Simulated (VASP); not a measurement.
Input of a VASP 6.6.1 run:

File INCAR:

```
PREC = Accurate ; ENCUT = 520
EDIFF = 1E-7 ; ISMEAR = -1
SIGMA = 0.05 ; LREAL = F
LASPH = T ; NELM = 100
ALGO = Normal ; ISIF = 2
LWAVE = F ; LCHARG = T
GGA = PS ; IVDW = 12
LELF = T ; LVHAR = T
NBANDS = 9
```

Contents of KPOINTS:

```
Automatic mesh
0
Gamma
  11 11 11
```

Contents of POSCAR:

```
LiH
1.0
    0.0000000000      1.9382785717      1.9382785717
    1.9382785717      0.0000000000      1.9382785717
    1.9382785717      1.9382785717      0.0000000000
Li H
1 1
Direct
    0.0000000000      0.0000000000      0.0000000000
    0.5000000000      0.5000000000      0.5000000000
```

Potentials or basis: VASP PAW PBE potentials, release 64 (Li_sv, H).

Launch:

```console
$ cat potpaw_PBE.64/Li_sv/POTCAR potpaw_PBE.64/H/POTCAR > POTCAR
$ mpirun -np 1 vasp_std > vasp.out
```

(1) Predict the dispersion energy per atom.

(2) Predict the band gap on the k mesh.

Answers

(1) -0.149 eV.

(2) 2.87 eV, direct.

Caveat: an odd mesh through Γ misses points on the zone boundary, where band edges often lie.

The PBEsol+D3(BJ) single point behind this (2 atoms in its input) needed 11 s of wall time on one MPI rank of Intel Xeon 8259CL. The host was shared, so the time is rough.
